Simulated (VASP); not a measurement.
# SrAl2H2 (P-3m1) in VASP: a series of runs, part 2 of 2

VASP 6.6.1. Earlier steps stand in the parts before.

## (5) Single point, r2SCAN (strain +0.030 along x and y, -0.015 along z)

The input, POSCAR:

```
SrAl2H2
1.0
    4.6610568771      0.0000000000      0.0000000000
   -2.3305284386      4.0365936641      0.0000000000
    0.0000000000      0.0000000000      4.6505790000
Sr Al H
1 2 2
Direct
    0.0000000000      0.0000000000      0.0000000000
    0.3333333333      0.6666666667      0.4589000000
    0.6666666667      0.3333333333      0.5411000000
    0.3333333333      0.6666666667      0.0976000000
    0.6666666667      0.3333333333      0.9024000000
```

The input, INCAR.step1:

```
SYSTEM = SrAl2H2
PREC     = Accurate       ! precision mode
ENCUT    = 520            ! plane-wave cutoff, eV
ISMEAR   = 0              ! smearing method
SIGMA    = 0.15           ! smearing width, eV
LREAL    = .FALSE.        ! projectors in reciprocal space
LASPH    = .TRUE.         ! aspherical terms in the spheres
NELM     = 60             ! most SCF steps
NBANDS   = 17             ! bands
GGA      = PE             ! functional
ALGO     = Normal         ! electronic algorithm
EDIFF    = 1E-4           ! SCF threshold, eV
LWAVE    = .TRUE.         ! write WAVECAR
LCHARG   = .FALSE.        ! write CHGCAR
```

The input, INCAR.step2:

```
SYSTEM = SrAl2H2
PREC     = Accurate       ! precision mode
ENCUT    = 520            ! plane-wave cutoff, eV
EDIFF    = 1E-6           ! SCF threshold, eV
ISMEAR   = 0              ! smearing method
SIGMA    = 0.15           ! smearing width, eV
LREAL    = .FALSE.        ! projectors in reciprocal space
LASPH    = .TRUE.         ! aspherical terms in the spheres
NELM     = 60             ! most SCF steps
ALGO     = Normal         ! electronic algorithm
ISIF     = 2              ! what is computed and relaxed
LWAVE    = .FALSE.        ! write WAVECAR
LCHARG   = .FALSE.        ! write CHGCAR
METAGGA  = R2SCAN         ! meta-GGA
LMIXTAU  = .TRUE.       
NBANDS   = 17             ! bands
ISTART   = 1
```

The input, KPOINTS:

```
regular mesh
0
G
  12 12 10
  0 0 0
```

Potentials or basis: VASP PAW PBE potentials, release 64 (Sr_sv, Al, H).

Run with:

```bash
> cat potpaw_PBE.64/Sr_sv/POTCAR potpaw_PBE.64/Al/POTCAR potpaw_PBE.64/H/POTCAR > POTCAR
> cp INCAR.step1 INCAR
> mpirun -np 1 vasp_std > vasp.out
> cp INCAR.step2 INCAR
> mpirun -np 1 vasp_std > vasp.out
```

OUTCAR:

```text
SYSTEM = SrAl2H2
   PREC = Accurate
   ENCUT = 520
   EDIFF = 1E-6
   ISMEAR = 0
   LREAL = .FALSE.
   LASPH = .TRUE.
   NELM = 60
   ISIF = 2
   METAGGA = R2SCAN
   ISTART = 1

 ion  position               nearest neighbor table
   1  0.000  0.000  0.000-   4 2.73   5 2.73   5 2.73   4 2.73   5 2.73   4 2.73   2 3.43   3 3.43
                             2 3.43   3 3.43   3 3.43   2 3.43   3 3.68   2 3.68   3 3.68   2 3.68
   2  0.333  0.667  0.459-   4 1.68   3 2.72   3 2.72   3 2.72   1 3.43   1 3.43   1 3.43   1 3.68
                             1 3.68   1 3.68
   3  0.667  0.333  0.541-   5 1.68   2 2.72   2 2.72   2 2.72   1 3.43   1 3.43   1 3.43   1 3.68
                             1 3.68   1 3.68
   4  0.333  0.667  0.098-   2 1.68   1 2.73   1 2.73   1 2.73
   5  0.667  0.333  0.902-   3 1.68   1 2.73   1 2.73   1 2.73

  LATTYP: Found a hexagonal cell.
 ALAT       =     4.6610568771
 C/A-ratio  =     0.9977520384

  Lattice vectors:

 A1 = (   4.6610568771,   0.0000000000,   0.0000000000)
 A2 = (  -2.3305284386,   4.0365936641,   0.0000000000)
 A3 = (   0.0000000000,   0.0000000000,   4.6505790000)

Analysis of symmetry for initial positions (statically):
=====================================================================
 Subroutine PRICEL returns:
 Original cell was already a primitive cell.

 Routine SETGRP: Setting up the symmetry group for a
 hexagonal supercell.

 Subroutine GETGRP returns: Found 12 space group operations
 (whereof 12 operations were pure point group operations)
 out of a pool of 24 trial point group operations.

The static configuration has the point symmetry D_3d.

Analysis of symmetry for dynamics (positions and initial velocities):
=====================================================================
 Subroutine PRICEL returns:
 Original cell was already a primitive cell.

 Routine SETGRP: Setting up the symmetry group for a
 hexagonal supercell.

 Subroutine GETGRP returns: Found 12 space group operations
 (whereof 12 operations were pure point group operations)
[... 127 lines left out ...]
     AMIX     =   0.40;   BMIX     =  1.00
     AMIX_MAG =   1.60;   BMIX_MAG =  1.00
  volume/ion in A,a.u.               =      17.50       118.10
  Fermi-wavevector in a.u.,A,eV,Ry     =   0.966415  1.826259 12.707261  0.933957
  Thomas-Fermi vector in A             =   2.096214
   LORBIT       =      0    0 simple, 1 ext, 2 COOP (PROOUT), +10 PAW based schemes
   METAGGA = R2SCAN    functional components
   LHFCALC =     F    Hartree Fock is set to
   AEXX    =    0.0000 exact exchange contribution
   IVDW    =     0    specifies the selected vdW correction
   LEPSILON=     F    determine dielectric tensor
   LRPA    =     F    only Hartree local field effects (RPA)
 non-spin polarized calculation
 Gauss-broadening in eV      SIGMA  =   0.15
  energy-cutoff  :      520.00
  volume of cell :       87.50
 maximum number of plane-waves:      2399
 NGX is ok and might be reduce to    36
   NGX = 17   NGY = 17   NGZ = 17

 number of electron      18.0000003 magnetization

 Free energy of the ion-electron system (eV)
  ---------------------------------------------------
  ext. energy  EPLUGINS =         0.00000000
  ---------------------------------------------------
  free energy    TOTEN  =       -37.28328759 eV

  energy without entropy =      -37.28166774  energy(sigma->0) =      -37.28247767

 E-fermi :   3.9308     XC(G=0):  -9.3132

 val. band max:        3.9183150342   @ k =   0.5000   0.0000   0.0000
 cond. band min:       3.9796626812   @ k =   0.0000   0.0000   0.4000
 fundamental gap:      0.0613476470
 Fermi energy:         3.9307848616

 k-point     1 :       0.0000    0.0000    0.0000
  band No.  band energies     occupation
      1     -33.5498      2.00000
      2     -14.9329      2.00000
      3     -14.9068      2.00000
      4     -14.9068      2.00000
      5      -5.1690      2.00000
      6      -0.7909      2.00000
[... 457 lines left out ...]
      4     -14.9109      2.00000
      5      -4.8410      2.00000
      6      -1.2596      2.00000
[... 9 lines left out ...]
     16       8.7395      0.00000
     17       8.9565      0.00000

 [... further k-points ...]
[... 5 lines left out ...]
  --------------------------------------------------------------------------------------
  -------------------------------------------------------------------------------------
  Total       -2.0416559     -2.0416559      0.5907176      0.0000000     -0.0000000     -0.0000000
  in kB      -37.3840770    -37.3840770     10.8164313      0.0000000     -0.0000000     -0.0000000
  external PRESSURE =     -21.3172409 kB  Pullay stress =       0.0000000 kB

 VOLUME and BASIS-vectors are now :
 -----------------------------------------------------------------------------
  energy-cutoff  :      520.00
  volume of cell :       87.50
      direct lattice vectors                 reciprocal lattice vectors
     4.661056877  0.000000000  0.000000000     0.214543617  0.123866815  0.000000000
    -2.330528439  4.036593664  0.000000000     0.000000000  0.247733630  0.000000000
     0.000000000  0.000000000  4.650579000     0.000000000  0.000000000  0.215026989

 POSITION                                       TOTAL-FORCE (eV/Angst)
 -----------------------------------------------------------------------------------
      0.00000      0.00000      0.00000         0.000000      0.000000      0.000000
     -0.00000      2.69106      2.13415        -0.000000      0.000000      0.141065
      2.33053      1.34553      2.51643         0.000000      0.000000     -0.141065
     -0.00000      2.69106      0.45390         0.000000      0.000000     -0.139778
      2.33053      1.34553      4.19668         0.000000      0.000000      0.139778
 -----------------------------------------------------------------------------------
    total drift:                               -0.000000      0.000000     -0.000000

  FREE ENERGIE OF THE ION-ELECTRON SYSTEM (eV)
  ---------------------------------------------------
  free  energy   TOTEN  =       -37.2832875928 eV

  energy  without entropy=      -37.2816677380  energy(sigma->0) =      -37.28247767
```

OUTCAR.step1:

```text
SYSTEM = SrAl2H2
   PREC = Accurate
   ENCUT = 520
   ISMEAR = 0
   LREAL = .FALSE.
   LASPH = .TRUE.
   NELM = 60
[... 716 lines left out ...]
      2.33053      1.34553      2.51643        -0.000000      0.000000     -0.296142
     -0.00000      2.69106      0.45390        -0.000000     -0.000000     -0.274105
      2.33053      1.34553      4.19668         0.000000     -0.000000      0.274105
 -----------------------------------------------------------------------------------
    total drift:                               -0.000000      0.000000     -0.000000

  FREE ENERGIE OF THE ION-ELECTRON SYSTEM (eV)
  ---------------------------------------------------
  free  energy   TOTEN  =       -17.3465284099 eV

  energy  without entropy=      -17.3441846499  energy(sigma->0) =      -17.34535653
```

Run time: 12 min. Hardware: 1 thread of Intel Xeon Platinum 8488C (Sapphire Rapids), shared host; peak memory 0.4 GiB.

What came out:

```
Free energy            : -37.2833 eV
Pressure               : -2.1 GPa
Largest force          : 0.141 eV/Å
Band gap on the k mesh : zero (bands 9 and 10 overlap by 0.23 eV)
```

Forces on the atoms (eV/Å):
```
Sr   0.000  0.000  0.000
Al   0.000  0.000  0.141
Al   0.000  0.000 -0.141
H    0.000  0.000 -0.140
H    0.000  0.000  0.140
```

Stress tensor (GPa, compression positive):
```
-3.74  0.00  0.00
 0.00 -3.74  0.00
 0.00  0.00  1.08
```

Levels at points of the mesh, in eV from the Fermi level:
```tsv
k point	band 6	band 7	band 8	band 9	band 10	band 11	band 12	band 13
(0.00, 0.00, 0.00)	-4.72	-3.30	-0.74	-0.74	0.42	2.57	2.57	3.98
(0.50, 0.00, 0.00)	-6.74	-2.95	-2.02	-1.25	-0.01	2.31	2.73	2.98
(0.00, 0.00, 0.50)	-7.14	-2.90	0.22	0.22	1.05	1.05	1.39	1.96
(0.50, 0.00, 0.50)	-6.12	-4.32	-3.90	-1.53	1.35	2.96	3.82	4.69
```

Caveat: the cell differs from its parent crystal (strain +0.030 along x and y, -0.015 along z); the PAW data sets were made with another functional, which shifts forces and pressure a little.

## (6) Single point, r2SCAN (strain +0.015 along x and y, +0.015 along z)

Changes to POSCAR since step 5:

```diff
@@ -2,5 +2,5 @@
 1.0
-    4.6610568771      0.0000000000      0.0000000000
-   -2.3305284386      4.0365936641      0.0000000000
-    0.0000000000      0.0000000000      4.6505790000
+    4.5931774080      0.0000000000      0.0000000000
+   -2.2965887040      3.9778083195      0.0000000000
+    0.0000000000      0.0000000000      4.7922210000
 Sr Al H
```

The input, INCAR.step1:

```
SYSTEM = SrAl2H2
ALGO     = Normal         ! electronic algorithm
EDIFF    = 1E-4           ! SCF threshold, eV
ENCUT    = 520            ! plane-wave cutoff, eV
GGA      = PE             ! functional
ISMEAR   = 0              ! smearing method
LASPH    = .TRUE.         ! aspherical terms in the spheres
LCHARG   = .FALSE.        ! write CHGCAR
LREAL    = .FALSE.        ! projectors in reciprocal space
LWAVE    = .TRUE.         ! write WAVECAR
NBANDS   = 17             ! bands
NELM     = 80             ! most SCF steps
PREC     = Accurate       ! precision mode
SIGMA    = 0.15           ! smearing width, eV
```

The input, INCAR.step2:

```
SYSTEM = SrAl2H2
ALGO     = Normal         ! electronic algorithm
EDIFF    = 1E-6           ! SCF threshold, eV
ENCUT    = 520            ! plane-wave cutoff, eV
ISIF     = 2              ! what is computed and relaxed
ISMEAR   = 0              ! smearing method
ISTART   = 1            
LASPH    = .TRUE.         ! aspherical terms in the spheres
LCHARG   = .FALSE.        ! write CHGCAR
LMIXTAU  = .TRUE.       
LREAL    = .FALSE.        ! projectors in reciprocal space
LWAVE    = .FALSE.        ! write WAVECAR
METAGGA  = R2SCAN         ! meta-GGA
NBANDS   = 17             ! bands
NELM     = 80             ! most SCF steps
PREC     = Accurate       ! precision mode
SIGMA    = 0.15           ! smearing width, eV
```

The input, KPOINTS:

```
k-points
0
G
  12 12 10
  0 0 0
```

Potentials or basis: VASP PAW PBE potentials, release 64 (Sr_sv, Al, H).

Run with:

```bash
> cat potpaw_PBE.64/Sr_sv/POTCAR potpaw_PBE.64/Al/POTCAR potpaw_PBE.64/H/POTCAR > POTCAR
> cp INCAR.step1 INCAR
> mpirun -np 1 vasp_std > vasp.out
> cp INCAR.step2 INCAR
> mpirun -np 1 vasp_std > vasp.out
```

OUTCAR:

```text
SYSTEM = SrAl2H2
   EDIFF = 1E-6
   ENCUT = 520
   ISIF = 2
   ISMEAR = 0
   ISTART = 1
   LASPH = .TRUE.
   LREAL = .FALSE.
   METAGGA = R2SCAN
   NELM = 80
   PREC = Accurate

 ion  position               nearest neighbor table
   1  0.000  0.000  0.000-   4 2.69   5 2.69   5 2.69   4 2.69   5 2.69   4 2.69   2 3.45   3 3.45
                             2 3.45   3 3.45   3 3.45   2 3.45   3 3.71   2 3.71   3 3.71   2 3.71
   2  0.333  0.667  0.459-   4 1.73   3 2.68   3 2.68   3 2.68   1 3.45   1 3.45   1 3.45   1 3.71
                             1 3.71   1 3.71
   3  0.667  0.333  0.541-   5 1.73   2 2.68   2 2.68   2 2.68   1 3.45   1 3.45   1 3.45   1 3.71
                             1 3.71   1 3.71
   4  0.333  0.667  0.098-   2 1.73   1 2.69   1 2.69   1 2.69
[... 688 lines left out ...]
  Total       -1.2466031     -1.2466031     -1.1680675      0.0000000     -0.0000000      0.0000000
  in kB      -22.8110297    -22.8110297    -21.3739421      0.0000000     -0.0000000      0.0000000
  external PRESSURE =     -22.3320005 kB  Pullay stress =       0.0000000 kB

 VOLUME and BASIS-vectors are now :
 -----------------------------------------------------------------------------
  energy-cutoff  :      520.00
  volume of cell :       87.56
      direct lattice vectors                 reciprocal lattice vectors
     4.593177408  0.000000000  0.000000000     0.217714212  0.125697359  0.000000000
    -2.296588704  3.977808319  0.000000000     0.000000000  0.251394718  0.000000000
     0.000000000  0.000000000  4.792221000     0.000000000  0.000000000  0.208671512

 POSITION                                       TOTAL-FORCE (eV/Angst)
 -----------------------------------------------------------------------------------
      0.00000      0.00000      0.00000         0.000000      0.000000      0.000000
     -0.00000      2.65187      2.19915        -0.000000      0.000000     -0.144038
      2.29659      1.32594      2.59307         0.000000      0.000000      0.144038
     -0.00000      2.65187      0.46772         0.000000     -0.000000      0.234316
      2.29659      1.32594      4.32450        -0.000000      0.000000     -0.234316
 -----------------------------------------------------------------------------------
    total drift:                               -0.000000      0.000000     -0.000000

  FREE ENERGIE OF THE ION-ELECTRON SYSTEM (eV)
  ---------------------------------------------------
  free  energy   TOTEN  =       -37.3224357680 eV

  energy  without entropy=      -37.3200919092  energy(sigma->0) =      -37.32126384
```

OUTCAR.step1:

```text
SYSTEM = SrAl2H2
   EDIFF = 1E-4
   ENCUT = 520
   GGA = PE
   ISMEAR = 0
   LASPH = .TRUE.
   LREAL = .FALSE.
   NELM = 80
[... 715 lines left out ...]
      2.29659      1.32594      2.59307        -0.000000      0.000000     -0.003272
     -0.00000      2.65187      0.46772        -0.000000      0.000000      0.093936
      2.29659      1.32594      4.32450         0.000000      0.000000     -0.093936
 -----------------------------------------------------------------------------------
    total drift:                               -0.000000      0.000000     -0.000000

  FREE ENERGIE OF THE ION-ELECTRON SYSTEM (eV)
  ---------------------------------------------------
  free  energy   TOTEN  =       -17.3845970321 eV

  energy  without entropy=      -17.3816036677  energy(sigma->0) =      -17.38310035
```

Wall time 11 min (1 thread of Intel Xeon Platinum 8488C (Sapphire Rapids), shared host); peak memory 0.4 GiB.

Results:

```yaml
Free_energy: -37.3224 eV
Pressure: -2.2 GPa
Largest_force: 0.234 eV/Å
Band_gap_on_the_k_mesh: zero (bands 9 and 10 overlap by 0.37 eV)
```

Forces on the atoms (eV/Å):
```
Sr   0.000  0.000  0.000
Al   0.000  0.000 -0.144
Al   0.000  0.000  0.144
H    0.000  0.000  0.234
H    0.000  0.000 -0.234
```

Levels at points of the mesh, in eV from the Fermi level:
```tsv
k point	band 5	band 6	band 7	band 8	band 9	band 10	band 11	band 12	band 13	band 14
(0.00, 0.00, 0.00)	-9.07	-4.62	-3.56	-0.58	-0.58	0.38	2.73	2.73	3.97	3.97
(0.50, 0.00, 0.00)	-7.30	-6.64	-3.06	-2.21	-1.17	-0.08	2.15	2.50	2.92	4.46
(0.00, 0.00, 0.50)	-7.77	-7.13	-2.78	0.28	0.28	1.22	1.22	1.59	2.04	2.04
(0.50, 0.00, 0.50)	-6.87	-6.04	-4.30	-3.94	-1.47	1.42	2.89	3.94	4.82	4.86
```

Caveat: the cell differs from its parent crystal (strain +0.015 along x and y, +0.015 along z); the PAW data sets were made with another functional, which shifts forces and pressure a little.

## (7) Single point, r2SCAN (strain +0.030 along x and y, +0.000 along z)

Changes to POSCAR since step 6:

```diff
@@ -2,5 +2,5 @@
 1.0
-    4.5931774080      0.0000000000      0.0000000000
-   -2.2965887040      3.9778083195      0.0000000000
-    0.0000000000      0.0000000000      4.7922210000
+    4.6610568771      0.0000000000      0.0000000000
+   -2.3305284386      4.0365936641      0.0000000000
+    0.0000000000      0.0000000000      4.7214000000
 Sr Al H
```

The input, INCAR.step1:

```
  PREC = Accurate
  ENCUT = 520
  ISMEAR = 0
  SIGMA = 0.15
  LREAL = F
  LASPH = T
  NELM = 60
  NBANDS = 17
  GGA = PE
  ALGO = Normal
  EDIFF = 1E-4
  LWAVE = T
  LCHARG = F
```

The input, INCAR.step2:

```
  PREC = Accurate
  ENCUT = 520
  EDIFF = 1E-6
  ISMEAR = 0
  SIGMA = 0.15
  LREAL = F
  LASPH = T
  NELM = 60
  ALGO = Normal
  ISIF = 2
  LWAVE = F
  LCHARG = T
  METAGGA = R2SCAN
  LMIXTAU = T
  LELF = T
  LVHAR = T
  NBANDS = 17
  ISTART = 1
```

The input, KPOINTS:

```
regular mesh
0
Gamma
  12 12 10
```

Run with:

```bash
> cat potpaw_PBE.64/Sr_sv/POTCAR potpaw_PBE.64/Al/POTCAR potpaw_PBE.64/H/POTCAR > POTCAR
> cp INCAR.step1 INCAR
> mpirun -np 1 vasp_std > vasp.out
> cp INCAR.step2 INCAR
> mpirun -np 1 vasp_std > vasp.out
```

Wall time 6.8 min (1 thread of Intel Xeon Platinum 8488C (Sapphire Rapids), shared host); peak memory 0.4 GiB.

It converged, with:

* Free energy: -37.2848 eV
* Pressure: -2.9 GPa
* Largest force: 0.052 eV/Å
* Band gap on the k mesh: zero (bands 9 and 10 overlap by 0.25 eV)

Forces in eV/Å, atoms in the order of the input:
```
Sr   0.000  0.000  0.000
Al   0.000  0.000 -0.009
Al   0.000  0.000  0.009
H    0.000  0.000  0.052
H    0.000  0.000 -0.052
```

Stress tensor (GPa, compression positive):
```
-3.90  0.00  0.00
 0.00 -3.90  0.00
 0.00  0.00 -0.78
```

Levels at points of the mesh, in eV from the Fermi level:
```tsv
k point	band 7	band 8	band 9	band 10	band 11	band 12
(0.00, 0.00, 0.00)	-3.37	-0.68	-0.68	0.39	2.59	2.59
(0.50, 0.00, 0.00)	-2.97	-2.09	-1.22	-0.03	2.19	2.62
(0.00, 0.00, 0.50)	-2.85	0.22	0.22	1.11	1.11	1.38
(0.50, 0.00, 0.50)	-4.28	-3.90	-1.50	1.34	2.89	3.82
```

Caveat: the cell differs from its parent crystal (strain +0.030 along x and y, +0.000 along z); the PAW data sets were made with another functional, which shifts forces and pressure a little.

## (8) Overview

```tsv
cell	gap on the mesh (eV)	pressure (GPa)	largest force (eV/Å)
a = 4.593, b = 4.593, c = 4.863 Å, angles 90.0, 90.0, 120.0°, 5 atoms	none	-2.9	0.38
a = 4.661, b = 4.661, c = 4.792 Å, angles 90.0, 90.0, 120.0°, 5 atoms	none	-3.5	0.22
a = 4.661, b = 4.661, c = 4.863 Å, angles 90.0, 90.0, 120.0°, 5 atoms	none	-4.1	0.37
a = 4.661, b = 4.661, c = 4.651 Å, angles 90.0, 90.0, 120.0°, 5 atoms	none	-2.1	0.14
a = 4.593, b = 4.593, c = 4.792 Å, angles 90.0, 90.0, 120.0°, 5 atoms	none	-2.2	0.23
a = 4.661, b = 4.661, c = 4.721 Å, angles 90.0, 90.0, 120.0°, 5 atoms	none	-2.9	0.05
```

Alike in all rows: task single point; level r2SCAN; potentials or basis VASP PAW PBE potentials, release 64 (Sr_sv, Al, H); no spin polarisation; k mesh 12 × 12 × 10; cutoff (eV) 520; smearing gaussian 0.15 eV.

Caveats: the PAW data sets were made with another functional, which shifts forces and pressure a little; the cell stands under tension (at least some runs).

Total energies depend on the potentials used, so only differences within one code and one set of settings carry meaning.

The gap in the log of VASP goes by the Fermi energy; the results here count the filled bands.